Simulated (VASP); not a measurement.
# BePd (P4/mmm) in VASP: a series of runs

The runs below take BePd through single point, with PBEsol.

Program: VASP 6.6.1. These are calculated values, not measurements. Logs are shortened: lines on timing, memory, paths and dates and some standing lists are left out, and cuts for length are marked.

### Step 1. The cell of the first run

The structure is tetragonal, space group P4/mmm (No. 123). Conventional cell: a = 2.892 Å, b = 2.892 Å, c = 2.661 Å, α = 90.00°, β = 90.00°, γ = 90.00°. Within 3.2 Å of Be (site symmetry 4/mmm) lie 8 Pd at 2.44 Å and 6 Be at 2.66 to 2.89 Å. Within 3.2 Å of Pd (site symmetry 4/mmm) lie 8 Be at 2.44 Å and 6 Pd at 2.66 to 2.89 Å.

### Step 2. Single point, PBEsol

Input file INCAR:

```
SYSTEM = BePd
PREC = Accurate
ENCUT = 520
EDIFF = 1E-6
ISMEAR = 0
SIGMA = 0.15
LREAL = .False.
LASPH = .True.
NELM = 60
ALGO = Fast
ISIF = 2
LWAVE = .False.
LCHARG = .False.
GGA = PS
NBANDS = 13
```

Input file KPOINTS:

```
Automatic mesh
0
Gamma
  18 18 18
  0 0 0
```

Input file POSCAR:

```
BePd
1.0
    2.8922808120      0.0000000000      0.0000000000
    0.0000000000      2.8922808120      0.0000000000
    0.0000000000      0.0000000000      2.6608983470
Be Pd
1 1
Direct
    0.0000000000      0.0000000000      0.0000000000
    0.5000000000      0.5000000000      0.5000000000
```

Potentials or basis: VASP PAW PBE potentials, release 64 (Be, Pd).

Launch:

```console
$ cat potpaw_PBE.64/Be/POTCAR potpaw_PBE.64/Pd/POTCAR > POTCAR
$ mpirun -np 1 vasp_std > vasp.out
```

OUTCAR:

```text
SYSTEM = BePd
   PREC = Accurate
   ENCUT = 520
   EDIFF = 1E-6
   ISMEAR = 0
   LREAL = .False.
   LASPH = .True.
   NELM = 60
   ISIF = 2
   GGA = PS

 ion  position               nearest neighbor table
   1  0.000  0.000  0.000-   2 2.44   2 2.44   2 2.44   2 2.44   2 2.44   2 2.44   2 2.44   2 2.44

   2  0.500  0.500  0.500-   1 2.44   1 2.44   1 2.44   1 2.44   1 2.44   1 2.44   1 2.44   1 2.44

  LATTYP: Found a simple tetragonal cell.
 ALAT       =     2.8922808120
 C/A-ratio  =     0.9200000000

  Lattice vectors:

 A1 = (   2.8922808120,   0.0000000000,   0.0000000000)
 A2 = (   0.0000000000,   2.8922808120,   0.0000000000)
 A3 = (   0.0000000000,   0.0000000000,   2.6608983470)

Analysis of symmetry for initial positions (statically):
=====================================================================
 Subroutine PRICEL returns:
 Original cell was already a primitive cell.

 Routine SETGRP: Setting up the symmetry group for a
 simple tetragonal supercell.

 Subroutine GETGRP returns: Found 16 space group operations
 (whereof 16 operations were pure point group operations)
 out of a pool of 16 trial point group operations.

The static configuration has the point symmetry D_4h.

Analysis of symmetry for dynamics (positions and initial velocities):
=====================================================================
 Subroutine PRICEL returns:
 Original cell was already a primitive cell.

 Routine SETGRP: Setting up the symmetry group for a
 simple tetragonal supercell.

 Subroutine GETGRP returns: Found 16 space group operations
 (whereof 16 operations were pure point group operations)
 out of a pool of 16 trial point group operations.

The dynamic configuration has the point symmetry D_4h.

 Subroutine INISYM returns: Found 16 space group operations
 (whereof 16 operations are pure point group operations),
 and found     1 'primitive' translations

----------------------------------------------------------------------------------------

                                     Primitive cell

  volume of cell :      22.2592

  direct lattice vectors                    reciprocal lattice vectors
     2.892280812  0.000000000  0.000000000     0.345747894  0.000000000  0.000000000
     0.000000000  2.892280812  0.000000000     0.000000000  0.345747894  0.000000000
     0.000000000  0.000000000  2.660898347     0.000000000  0.000000000  0.375812928

  length of vectors
     2.892280812  2.892280812  2.660898347     0.345747894  0.345747894  0.375812928

  position of ions in fractional coordinates (direct lattice)
     0.000000000  0.000000000  0.000000000
     0.500000000  0.500000000  0.500000000

  ion indices of the primitive-cell ions
   primitive index   ion index
                 1           1
                 2           2

----------------------------------------------------------------------------------------

 KPOINTS: Automatic mesh

Automatic generation of k-mesh.
 Grid dimensions read from file:
 generate k-points for:   18   18   18

 Generating k-lattice:

  Cartesian coordinates                     Fractional coordinates (reciprocal lattice)
     0.019208216  0.000000000  0.000000000     0.055555556  0.000000000  0.000000000
     0.000000000  0.019208216  0.000000000     0.000000000  0.055555556  0.000000000
     0.000000000  0.000000000  0.020878496     0.000000000  0.000000000  0.055555556

  Length of vectors
     0.019208216  0.019208216  0.020878496

  Shift w.r.t. Gamma in fractional coordinates (k-lattice)
     0.000000000  0.000000000  0.000000000

 Subroutine IBZKPT returns following result:
 ===========================================

 Found    550 irreducible k-points:

 Following reciprocal coordinates:
            Coordinates               Weight
  0.000000  0.000000  0.000000      1.000000
  0.055556  0.000000  0.000000      4.000000
  0.111111  0.000000  0.000000      4.000000
  0.166667  0.000000  0.000000      4.000000
  0.222222  0.000000  0.000000      4.000000
  0.277778  0.000000  0.000000      4.000000
[... 16 lines left out ...]
  0.277778  0.111111  0.000000      8.000000
  0.333333  0.111111  0.000000      8.000000
 [... further k-points ...]
   k-points           NKPTS =    550   k-points in BZ     NKDIM =    550   number of bands    NBANDS=     13
   number of dos      NEDOS =    301   number of ions     NIONS =      2
   total plane-waves  NPLWV =  11520
   dimension x,y,z NGX =    24 NGY =   24 NGZ =   20
   dimension x,y,z NGXF=    48 NGYF=   48 NGZF=   40
   ions per type =               1   1
   NGX,Y,Z   is equivalent  to a cutoff of  13.80, 13.80, 12.50 a.u.
   NGXF,Y,Z  is equivalent  to a cutoff of  27.59, 27.59, 24.99 a.u.
 SYSTEM =  BePd
   PREC   = accura    normal or accurate (medium, high low for compatibility)
   ISTART =      0    job   : 0-new  1-cont  2-samecut
   ICHARG =      2    charge: 1-file 2-atom 10-const
   ISPIN  =      1    spin polarized calculation?
   LNONCOLLINEAR =      F non collinear calculations
   LSORBIT =      F    spin-orbit coupling
   LASPH  =      T    aspherical Exc in radial PAW
   ENCUT  =  520.0 eV  38.22 Ry    6.18 a.u.   5.38  5.38  4.95*2*pi/ulx,y,z
   NELM   =     60;   NELMIN=  2; NELMDL= -5     # of ELM steps
   EDIFF  = 0.1E-05   stopping-criterion for ELM
   LREAL  =      F    real-space projection
   EDIFFG = 0.1E-04   stopping-criterion for IOM
   NSW    =      0    number of steps for IOM
   IBRION =     -1    ionic relax: 0-MD 1-quasi-New 2-CG
   NFREE  =      0    steps in history (QN), initial steepest desc. (CG)
   ISIF   =      2    stress and relaxation
   ISYM   =      2    0-nonsym 1-usesym 2-fastsym
   POTIM  = 0.5000    time-step for ionic-motion
   TEBEG  =    0.0;   TEEND  =   0.0 temperature during run
   PSTRESS=    0.0 pullay stress
   NELECT =      12.0000    total number of electrons
   NUPDOWN=      -1.0000    fix difference up-down
   EMIN   =  10.00;   EMAX   =-10.00  energy-range for DOS
   EFERMI =   0.00;   METHOD = LEGACY
   ISMEAR =     0;   SIGMA  =   0.15  broadening in eV -4-tet -1-fermi 0-gaus
   EFERMI_NEDOS =   21; number of points for ismear=-14 and -15
   IALGO  =     68    algorithm
   IMIX   =      4    mixing-type and parameters
     AMIX     =   0.40;   BMIX     =  1.00
     AMIX_MAG =   1.60;   BMIX_MAG =  1.00
  volume/ion in A,a.u.               =      11.13        75.11
  Fermi-wavevector in a.u.,A,eV,Ry     =   1.332393  2.517857 24.154012  1.775270
  Thomas-Fermi vector in A             =   2.461331
   LORBIT       =      0    0 simple, 1 ext, 2 COOP (PROOUT), +10 PAW based schemes
   GGA     = PS    functional components
   LHFCALC =     F    Hartree Fock is set to
   AEXX    =    0.0000 exact exchange contribution
   IVDW    =     0    specifies the selected vdW correction
   LEPSILON=     F    determine dielectric tensor
   LRPA    =     F    only Hartree local field effects (RPA)
 non-spin polarized calculation
 RMM-DIIS sequential band-by-band and
 Gauss-broadening in eV      SIGMA  =   0.15
  energy-cutoff  :      520.00
  volume of cell :       22.26
 maximum number of plane-waves:       622
 NGX is ok and might be reduce to    24
   NGX = 11   NGY = 11   NGZ =  9

 number of electron      11.9999998 magnetization

 Free energy of the ion-electron system (eV)
  ---------------------------------------------------
  ext. energy  EPLUGINS =         0.00000000
  ---------------------------------------------------
  free energy    TOTEN  =       -11.16551432 eV

  energy without entropy =      -11.15779545  energy(sigma->0) =      -11.16165489

 E-fermi :   9.6488     XC(G=0): -12.4998

 val. band max:        9.6384990114   @ k =   0.4444   0.0000   0.2222
 cond. band min:       9.6573849414   @ k =   0.4444   0.0000   0.2778
 fundamental gap:      0.0188859300
 Fermi energy:         9.6487758871

 k-point     1 :       0.0000    0.0000    0.0000
  band No.  band energies     occupation
      1       0.0991      2.00000
      2       4.0366      2.00000
      3       4.2914      2.00000
      4       7.2159      2.00000
      5       7.6679      2.00000
      6       7.6679      2.00000
      7      14.3646      0.00000
      8      14.3646      0.00000
      9      16.8814      0.00000
     10      23.6203      0.00000
     11      23.8020      0.00000
     12      27.3187      0.00000
     13      32.1524      0.00000

 k-point     2 :       0.0556    0.0000    0.0000
  band No.  band energies     occupation
      1       0.1555      2.00000
      2       4.0495      2.00000
      3       4.3128      2.00000
      4       7.1548      2.00000
      5       7.6267      2.00000
      6       7.6711      2.00000
      7      14.1554      0.00000
      8      14.4845      0.00000
      9      16.9741      0.00000
     10      23.6141      0.00000
     11      23.9776      0.00000
     12      27.2557      0.00000
     13      31.8468      0.00000

 k-point     3 :       0.1111    0.0000    0.0000
  band No.  band energies     occupation
      1       0.3220      2.00000
      2       4.0865      2.00000
      3       4.3753      2.00000
      4       6.9869      2.00000
      5       7.5110      2.00000
      6       7.6803      2.00000
      7      13.5982      0.00000
      8      14.8284      0.00000
      9      17.2436      0.00000
     10      23.3838      0.00000
     11      24.6303      0.00000
     12      27.1081      0.00000
     13      30.9410      0.00000
[... 305 lines left out ...]
 k-point    23 :       0.2778    0.1111    0.0000
  band No.  band energies     occupation
      1       1.5711      2.00000
      2       4.3212      2.00000
      3       4.7909      2.00000
      4       6.0554      2.00000
      5       6.9767      2.00000
      6       7.6070      2.00000
      7      11.4002      0.00000
      8      15.9247      0.00000
      9      19.0252      0.00000
     10      22.9787      0.00000
     11      24.5992      0.00000
     12      26.7001      0.00000
     13      28.9442      0.00000

 k-point    24 :       0.3333    0.1111    0.0000
  band No.  band energies     occupation
      1       2.0112      2.00000
      2       4.3776      2.00000
      3       4.8071      2.00000
      4       5.9661      2.00000
      5       6.8082      2.00000
      6       7.6289      2.00000
      7      10.6160      0.00000
      8      16.6445      0.00000
      9      19.6148      0.00000
     10      22.4512      0.00000
     11      23.9240      0.00000
     12      26.5612      0.00000
     13      28.5785      0.00000

 [... further k-points ...]

------------------------ aborting loop because EDIFF is reached ----------------------------------------

  FORCE on cell =-STRESS in cart. coord.  units (eV):
  Direction    XX          YY          ZZ          XY          YZ          ZX
  --------------------------------------------------------------------------------------
  -------------------------------------------------------------------------------------
  Total       -0.9237385     -0.9237385      1.2308054      0.0000000      0.0000000      0.0000000
  in kB      -66.4890967    -66.4890967     88.5912419      0.0000000      0.0000000      0.0000000
  external PRESSURE =     -14.7956505 kB  Pullay stress =       0.0000000 kB

 VOLUME and BASIS-vectors are now :
 -----------------------------------------------------------------------------
  energy-cutoff  :      520.00
  volume of cell :       22.26
      direct lattice vectors                 reciprocal lattice vectors
     2.892280812  0.000000000  0.000000000     0.345747894  0.000000000  0.000000000
     0.000000000  2.892280812  0.000000000     0.000000000  0.345747894  0.000000000
     0.000000000  0.000000000  2.660898347     0.000000000  0.000000000  0.375812928

 POSITION                                       TOTAL-FORCE (eV/Angst)
 -----------------------------------------------------------------------------------
      0.00000      0.00000      0.00000         0.000000      0.000000      0.000000
      1.44614      1.44614      1.33045         0.000000      0.000000      0.000000
 -----------------------------------------------------------------------------------
    total drift:                                0.000000     -0.000000     -0.000000

  FREE ENERGIE OF THE ION-ELECTRON SYSTEM (eV)
  ---------------------------------------------------
  free  energy   TOTEN  =       -11.1655143220 eV

  energy  without entropy=      -11.1577954482  energy(sigma->0) =      -11.16165489
```

Wall time 44 s (1 thread of Intel Xeon Platinum 8559C (Emerald Rapids), shared host); peak memory 0.28 GiB.

Results:

```
Free energy            : -11.1655 eV
Pressure               : -1.5 GPa
Band gap on the k mesh : zero (bands 6 and 7 overlap by 6.41 eV)
```

Stress tensor (GPa, compression positive):
```
-6.65  0.00  0.00
 0.00 -6.65  0.00
 0.00  0.00  8.86
```

Caveat: the stress differs along the axes, from -7 to 9 GPa; the PAW data sets were made with another functional, which shifts forces and pressure a little.

[end of part 1 of 2]
